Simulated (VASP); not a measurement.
# Hg2SeO: energy above the fitted minimum against volume, fitted and tested on a withheld row

System: Hg2SeO, 2 Hg, 1 Se and 1 O in the cell, space group P-4m2. It takes the structure of COD entry 1538663, HgSe (space group 216 there), with some of its atoms replaced by other elements, volume scaled by an estimate. From the study “Hg2SeO with r2SCAN + D4: from relaxation to properties”.

Method: Birch-Murnaghan fit, r2SCAN with D4; plane waves and PAW; invented cell (VASP 6.6.1). All values are for a static lattice at zero temperature.

The table, with one value held back:

| volume (Å³/atom) | energy above the fitted minimum (eV/atom) |
| --- | --- |
| 21.47 | 0.02154 |
| 21.927 | 0.00938 |
| 22.384 | 0.00240 |
| 22.84 | 0.00001 |
| 23.297 | 0.00169 |
| 23.754 | 0.00701 |
| 24.211 | ? |

What energy above the fitted minimum should the row at volume = 24.211 Å³/atom hold? Fit a suitable law to the other rows.

**Law.** Energy against volume follows the Birch–Murnaghan form, which is a polynomial in the Eulerian strain: third order, a cubic in t = (V/22.84)^(−2/3) − 1. In symbols, E = c0 + c1 t + c2 t² + c3 t³, with energy above the fitted minimum in eV/atom.

**Fit.** Least squares on 6 rows gives c0 = 8.1717e-6, c1 = 0.0207853, c2 = 11.4388 and c3 = 5.11592.

| volume (Å³/atom) | t | computed | fit | computed − fit |
| --- | --- | --- | --- | --- |
| 21.47 | 0.0421 | 0.02154 | 0.021539 | 0.000001 |
| 21.927 | 0.02757 | 0.00938 | 0.009383 | -0.000003 |
| 22.384 | 0.013535 | 0.00240 | 0.002398 | 0.000002 |
| 22.84 | 0 | 0.00001 | 0.000008 | 0.000002 |
| 23.297 | -0.013121 | 0.00169 | 0.001693 | -0.000003 |
| 23.754 | -0.025819 | 0.00701 | 0.007009 | 0.000001 |

The slope vanishes at t = -9.09e-4, so the minimum lies at V = 22.84 × (1 + t)^(−3/2) = 22.87 Å³/atom. There B = V d²E/dV² = (4/9)(1 + t)² (d²E/dt²) / V = 71 GPa.

**Prediction.** At volume = 24.211 Å³/atom, t = -0.038117, so the law predicts 0.015552 eV/atom. The computed value is 0.01553 eV/atom, 0.000022 below the prediction. The row lies beyond the fitted rows, so this is an extrapolation. The miss is 10 times the rms residual of the fit, 0.000002.

Wall times in the study that this comes from, which may hold more runs than are used here (VASP, r2SCAN+D4, Hg2SeO, 4 atoms, cutoff 520 eV), all on 2 MPI ranks of Intel Xeon 6975P-C (Granite Rapids), shared host:

| run | k-mesh | runs | wall time |
| --- | --- | --- | --- |
| cell relaxation | 4×4×3 | 1 | 51 s |
| cell relaxation | 6×6×4 | 1 | 5.5 min |
| SCF | 6×6×4 | 7 | 43 to 50 s each |
| SCF and bands | 6×6×4 | 1 | 2.7 min |
| SCF and DOS | 8×8×6 | 1 | 2.1 min |

[Hosts, paths, dates, database ids (printed as entryN), source tags and the programs' standing remarks are cut or masked in the printed files.]

[A measured line is paired with the nearest computed mode of its activity, which favours agreement.]

[In band tables of VASP the shares of atoms and orbitals are scaled to a sum of 1 inside the atoms' spheres.]
